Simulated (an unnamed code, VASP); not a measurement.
# Cu4HCI4 in two plane-wave programs

One calculation is typed for both programs; each brings its own data sets and cutoff. How far apart do they land?

Main program and level: unnamed code; plane waves, with VASP 6.6.1 beside it; single point at PBE with D3(BJ).

The database entry behind the starting cell differs from later determinations by our own check (about 0.15 % long (mineral sample)), so it need not match the best structure at ambient conditions.

### Step 1. Starting point

The cell holds 20 atoms: 8 Cu, 8 I, 2 C and 2 H. Cell: a = 8.574 Å, b = 8.574 Å, c = 25.698 Å, α = 90.0°, β = 90.0°, γ = 120.0°. It derives from CuI. C2H2 (upright) over a top site of the (1 1 1) slab of CuI, cut from the database cell (so at first; earlier steps may have moved the atoms). Vacuum lies along c.

### Step 2. VASP: single point, PBE with D3(BJ)

With cell and atoms fixed, the geometry can't cause a difference; cores, projectors, grids and the points listed under the comparison can.

Lines of VASP's logs that name or quote its potential files are left out.

Contents of INCAR:

```
SYSTEM = Cu4HCI4
PREC = Normal
ENCUT = 400
EDIFF = 1E-06
NELM = 120
ISMEAR = 0
SIGMA = 0.05
LREAL = Auto
ALGO = Fast
GGA = PE
IVDW = 12
NBANDS = 121
LORBIT = 11
LWAVE = .FALSE.
LCHARG = .TRUE.
NCORE = 4
IDIPOL = 3
LDIPOL = .TRUE.
DIPOL = 0.5 0.5 0.442
LVHAR = .TRUE.
LVACPOTAV = .TRUE.
NEDOS = 1500
```

Contents of POSCAR:

```
Cu4HCI4
1.0
    8.5743768287      0.0000000000      0.0000000000
   -4.2871884143      7.4256281552      0.0000000000
    0.0000000000      0.0000000000     25.6976933526
Cu I C H
8 8 2 2
Direct
    0.5000000000      0.0000000000      0.3074205900
    0.5000000000      0.5000000000      0.3074205900
    0.0000000000      0.0000000000      0.3074205900
    0.0000000000      0.5000000000      0.3074205900
    0.6726371913      0.8363349307      0.4471912135
    0.6666314946      0.3333707684      0.4475629459
    0.1636782537      0.8363162804      0.4471867156
    0.1636355459      0.3273336433      0.4471843569
    0.1666666700      0.8333333300      0.3414749500
    0.1666666700      0.3333333300      0.3414749500
    0.6666666700      0.8333333300      0.3414749500
    0.6666666700      0.3333333300      0.3414749500
    0.3333125870      0.6666333691      0.4675248569
    0.3334038495      0.1666919485      0.4760462121
    0.8333250807      0.6665953033      0.4760396827
    0.8333649826      0.1667080142      0.4760877513
    0.3333315795      0.6666715902      0.6644898868
    0.3333325064      0.6666905917      0.6174924999
    0.3333390691      0.6666595843      0.7061765723
    0.3333320421      0.6666724032      0.5757135443
```

Contents of KPOINTS:

```
Automatic mesh
0
Gamma
2 2 1
0 0 0
```

The projector-augmented-wave data sets are Cu, I, C and H (PBE family, release 64).

Started as:

```bash
mpirun -np 4 vasp_std
```

Numbers of over 12 decimals in the logs are rounded to 6 here.

The log of the run:

```text
[banner, memory and clock lines left out]
running    4 mpi-ranks, on    1 nodes
 distrk:  each k-point on    4 cores,    1 groups
 distr:  one band on    4 cores,    1 groups

 POSCAR found type information on POSCAR CuI C H
 POSCAR found :  4 types and      20 ions
 LDA part: xc-table for (Slater+PW92), standard interpolation
 POSCAR, INCAR and KPOINTS ok, starting setup
 FFT: planning ... GRIDC
 FFT: planning ... GRID_SOFT
 FFT: planning ... GRID
 WAVECAR not read
 entering main loop
       N       E                     dE             d eps       ncg     rms          rms(c)
DAV:   1     0.113247452540E+04    0.11325E+04   -0.43162E+04   968   0.812E+02
DAV:   2     0.907782166710E+02   -0.10417E+04   -0.94562E+03  1061   0.222E+02
DAV:   3    -0.591374379942E+02   -0.14992E+03   -0.14706E+03  1360   0.104E+02
DAV:   4    -0.705435945487E+02   -0.11406E+02   -0.11346E+02  1472   0.323E+01
DAV:   5    -0.708097067234E+02   -0.26611E+00   -0.26589E+00  1472   0.492E+00    0.165E+01
RMM:   6    -0.663943676036E+02    0.44153E+01   -0.25203E+01  1242   0.266E+01    0.992E+00
RMM:   7    -0.652517643354E+02    0.11426E+01   -0.81795E+00  1276   0.168E+01    0.594E+00
RMM:   8    -0.650731465927E+02    0.17862E+00   -0.17352E+00  1354   0.360E+00    0.199E+00
RMM:   9    -0.650612806796E+02    0.11866E-01   -0.42822E-01  1308   0.343E+00    0.116E+00
RMM:  10    -0.650476935893E+02    0.13587E-01   -0.15905E-01  1329   0.184E+00    0.257E-01
RMM:  11    -0.650538292255E+02   -0.61356E-02   -0.73593E-02  1431   0.549E-01    0.222E-01
RMM:  12    -0.650536383078E+02    0.19092E-03   -0.87396E-03  1373   0.383E-01    0.143E-01
RMM:  13    -0.650546408269E+02   -0.10025E-02   -0.42055E-03  1300   0.306E-01    0.123E-01
RMM:  14    -0.650557748636E+02   -0.11340E-02   -0.18206E-03  1369   0.145E-01    0.679E-02
[...]
RMM:  23    -0.650588861787E+02   -0.40258E-04   -0.27444E-06  1064   0.543E-03    0.234E-03
RMM:  24    -0.650588992278E+02   -0.13049E-04   -0.10431E-06  1003   0.360E-03    0.192E-03
RMM:  25    -0.650589270729E+02   -0.27845E-04   -0.87320E-07  1026   0.359E-03    0.145E-03
RMM:  26    -0.650589452137E+02   -0.18141E-04   -0.76444E-07  1010   0.275E-03    0.899E-04
RMM:  27    -0.650589470670E+02   -0.18533E-05   -0.22819E-07   937   0.191E-03    0.546E-04
RMM:  28    -0.650589522810E+02   -0.52140E-05   -0.19838E-07   962   0.164E-03    0.603E-04
RMM:  29    -0.650589534028E+02   -0.11218E-05   -0.82586E-08   914   0.118E-03    0.270E-04
RMM:  30    -0.650589534891E+02   -0.86326E-07   -0.31254E-08   804   0.815E-04
|                                                                             |
|           W    W    AA    RRRRR   N    N  II  N    N   GGGG   !!!           |
|           W    W   A  A   R    R  NN   N  II  NN   N  G    G  !!!           |
|           W    W  A    A  R    R  N N  N  II  N N  N  G       !!!           |
|           W WW W  AAAAAA  RRRRR   N  N N  II  N  N N  G  GGG   !            |
|           WW  WW  A    A  R   R   N   NN  II  N   NN  G    G                |
|           W    W  A    A  R    R  N    N  II  N    N   GGGG   !!!           |
|                                                                             |
|     Did not find any points to average over, which means that no vacuum     |
|     field-free region was found. Please increase the size of  your cell     |
|     in the dimension of the dipole correction to obtain accurate            |
|     workfunction values.                                                    |
|                                                                             |

   1 F= -.68998681E+02 E0= -.68998681E+02  d E =-.258768E-11
```

OUTCAR, selected parts (step 2):

```text
ion  position               nearest neighbor table
   1  0.500  0.000  0.307-  12 2.63   9 2.63  11 2.63
   2  0.500  0.500  0.307-  11 2.63  10 2.63  12 2.63
   3  0.000  0.000  0.307-  10 2.63  11 2.63   9 2.63
   4  0.000  0.500  0.307-   9 2.63  12 2.63  10 2.63
   5  0.673  0.836  0.447-  16 2.56  15 2.56  13 2.57  11 2.72
   6  0.667  0.333  0.448-  15 2.58  14 2.58  16 2.58  12 2.73
   7  0.164  0.836  0.447-  15 2.56  14 2.56  13 2.57   9 2.72
   8  0.164  0.327  0.447-  16 2.56  14 2.56  13 2.57  10 2.72
   9  0.167  0.833  0.341-   4 2.63   1 2.63   3 2.63   7 2.72
  10  0.167  0.333  0.341-   3 2.63   2 2.63   4 2.63   8 2.72
  11  0.667  0.833  0.341-   2 2.63   3 2.63   1 2.63   5 2.72
  12  0.667  0.333  0.341-   1 2.63   4 2.63   2 2.63   6 2.73
  13  0.333  0.667  0.468-   8 2.57   7 2.57   5 2.57
  14  0.333  0.167  0.476-   7 2.56   8 2.56   6 2.58
  15  0.833  0.667  0.476-   7 2.56   5 2.56   6 2.58
  16  0.833  0.167  0.476-   8 2.56   5 2.56   6 2.58
  17  0.333  0.667  0.664-  19 1.07  18 1.21
  18  0.333  0.667  0.617-  20 1.07  17 1.21
  19  0.333  0.667  0.706-  17 1.07
  20  0.333  0.667  0.576-  18 1.07

  LATTYP: Found a hexagonal cell.
 ALAT       =     8.5743768287
 C/A-ratio  =     2.9970333548

 Subroutine GETGRP returns: Found  1 space group operations
 (whereof  1 operations were pure point group operations)

The static configuration has the point symmetry C_1 .

 Found      4 irreducible k-points:

   k-points           NKPTS =      4   k-points in BZ     NKDIM =      4   number of bands    NBANDS=    121

   dimension x,y,z NGX =    42 NGY =   42 NGZ =  126
   dimension x,y,z NGXF=    84 NGYF=   84 NGZF=  252

   ENCUT  =  400.0 eV  29.40 Ry    5.42 a.u.  13.98 13.98 41.91*2*pi/ulx,y,z

   NELECT =     154.0000    total number of electrons

 k-points in reciprocal lattice and weights: Automatic mesh
   0.00000000  0.00000000  0.00000000       0.250
   0.50000000 -0.00000000  0.00000000       0.250
   0.00000000  0.50000000  0.00000000       0.250
   0.50000000  0.50000000  0.00000000       0.250

 dipolmoment           0.000000      0.000000      0.612092 electrons x Angstroem

 average (electrostatic) potential at core
       1 -72.7298       2 -72.7299       3 -72.7128       4 -72.7298       5 -72.1395
       6 -72.0994       7 -72.1402       8 -72.1402       9 -99.2401      10 -99.2402
      11 -99.2401      12 -99.2554      13 -98.0409      14 -98.0200      15 -98.0201
      16 -98.0195      17 -55.5580      18 -55.5203      19 -40.1626      20 -40.0584

 E-fermi :  -1.5956

 k-point     1 :       0.0000    0.0000    0.0000
  band No.  band energies     occupation
    ...
     73      -2.8521      2.00000
     74      -2.7755      2.00000
     75      -2.7754      2.00000
     76      -1.8325      2.00000
     77      -1.8322      2.00000
     78      -1.0851      0.00000
     79      -0.4521      0.00000
     80      -0.4519      0.00000
     81      -0.4159      0.00000
     82       0.2588      0.00000
    ...

 k-point     2 :       0.5000   -0.0000    0.0000
  band No.  band energies     occupation
    ...
     73      -2.8090      2.00000
     74      -2.7883      2.00000
     75      -2.7697      2.00000
     76      -2.3982      2.00000
     77      -2.3777      2.00000
     78      -0.5644      0.00000
     79      -0.5385      0.00000
     80      -0.2359      0.00000
     81      -0.2164      0.00000
     82       1.1139      0.00000
    ...

 k-point     3 :       0.0000    0.5000    0.0000
  band No.  band energies     occupation
    ...
     73      -2.8090      2.00000
     74      -2.7882      2.00000
     75      -2.7697      2.00000
     76      -2.3979      2.00000
     77      -2.3779      2.00000
     78      -0.5644      0.00000
     79      -0.5384      0.00000
     80      -0.2359      0.00000
     81      -0.2163      0.00000
     82       1.1139      0.00000
    ...

 Edisp (eV)   -3.93973

  Total      -5.61698    -5.62133    -3.02952     0.00016     0.00086    -0.00466
  in kB      -5.50027    -5.50453    -2.96657     0.00016     0.00085    -0.00456
  external pressure =       -4.66 kB  Pullay stress =        0.00 kB

  energy-cutoff  :      400.00
  volume of cell :     1636.18
      direct lattice vectors                 reciprocal lattice vectors
     8.574376829  0.000000000  0.000000000     0.116626551  0.067334371  0.000000000
    -4.287188414  7.425628155  0.000000000     0.000000000  0.134668742  0.000000000
     0.000000000  0.000000000 25.697693353     0.000000000  0.000000000  0.038913998

 POSITION                                       TOTAL-FORCE (eV/Angst)
 -----------------------------------------------------------------------------------
      4.28719      0.00000      7.90000        -0.000069     -0.002636      0.802879
      2.14359      3.71281      7.90000        -0.002356      0.001371      0.802935
      0.00000      0.00000      7.90000        -0.000028      0.000024      0.789365
     -2.14359      3.71281      7.90000         0.002238      0.001394      0.802903
      2.18192      6.21031     11.49178         0.012194      0.006928      0.018796
      4.28673      2.47549     11.50134         0.003100     -0.001983      0.031763
     -2.18201      6.21017     11.49167        -0.011078      0.007047      0.018172
     -0.00027      2.43066     11.49161         0.001835     -0.013449      0.018102
     -2.14359      6.18802      8.77512        -0.047636      0.027586     -0.858278
      0.00000      2.47521      8.77512         0.000121     -0.055547     -0.858078
      2.14359      6.18802      8.77512         0.048085      0.027774     -0.857598
      4.28719      2.47521      8.77512         0.000493     -0.000296     -0.764002
     -0.00004      4.95017     12.01431         0.001113      0.001746      0.012284
      2.14409      1.23779     12.23329         0.030415      0.017834     -0.014375
      4.28742      4.94989     12.23312        -0.001933     -0.034841     -0.013505
      6.43088      1.23791     12.23436        -0.036892      0.017261     -0.018787
     -0.00004      4.95046     17.07586         0.000187      0.000060      0.061685
     -0.00011      4.95060     15.86813         0.000396     -0.000622      0.004777
      0.00008      4.95037     18.14711        -0.000048      0.000044     -0.020783
     -0.00004      4.95046     14.79451        -0.000138      0.000303      0.041743
 -----------------------------------------------------------------------------------
    total drift:                               -0.001702      0.000678      0.019514

  FREE ENERGIE OF THE ION-ELECTRON SYSTEM (eV)
  ---------------------------------------------------
  free  energy   TOTEN  =       -68.9986805900 eV

  energy  without entropy=      -68.9986805900  energy(sigma->0) =      -68.99868059

 vacuum level on the upper side and lower side of the slab         3.267         1.526

 total charge
# of ion       s       p       d       tot
------------------------------------------
    1        0.320   0.196   9.352   9.869
    2        0.320   0.196   9.352   9.869
    3        0.321   0.197   9.351   9.869
    4        0.320   0.196   9.352   9.869
    5        0.342   0.277   9.318   9.937
    6        0.338   0.268   9.319   9.925
    7        0.343   0.277   9.318   9.937
    8        0.343   0.277   9.318   9.937
    9        1.501   2.732   0.052   4.285
   10        1.501   2.732   0.052   4.285
   11        1.501   2.732   0.052   4.285
   12        1.501   2.732   0.051   4.283
   13        1.491   2.796   0.043   4.330
   14        1.493   2.781   0.042   4.317
   15        1.493   2.781   0.042   4.317
   16        1.493   2.781   0.042   4.316
   17        0.908   1.749   0.000   2.657
   18        0.911   1.747   0.000   2.657
   19        0.623   0.050   0.000   0.673
   20        0.619   0.052   0.000   0.671
--------------------------------------------------
tot         17.680  27.551  75.057 120.288

[... 1 further part left out ...]
```

(Continued in part 2 of 2.)

[Lines on the potential files, build, host, timing and source positions are cut from VASP's logs without a mark.]

[Logs are printed without paths, hosts, clocks, repeated set-up lines and the standing remarks that a program may print on its own settings, such as how far it seeks lower states.]

[Hosts, paths, dates, database ids (printed as entryN), source tags and the programs' standing remarks are cut or masked in the printed files.]
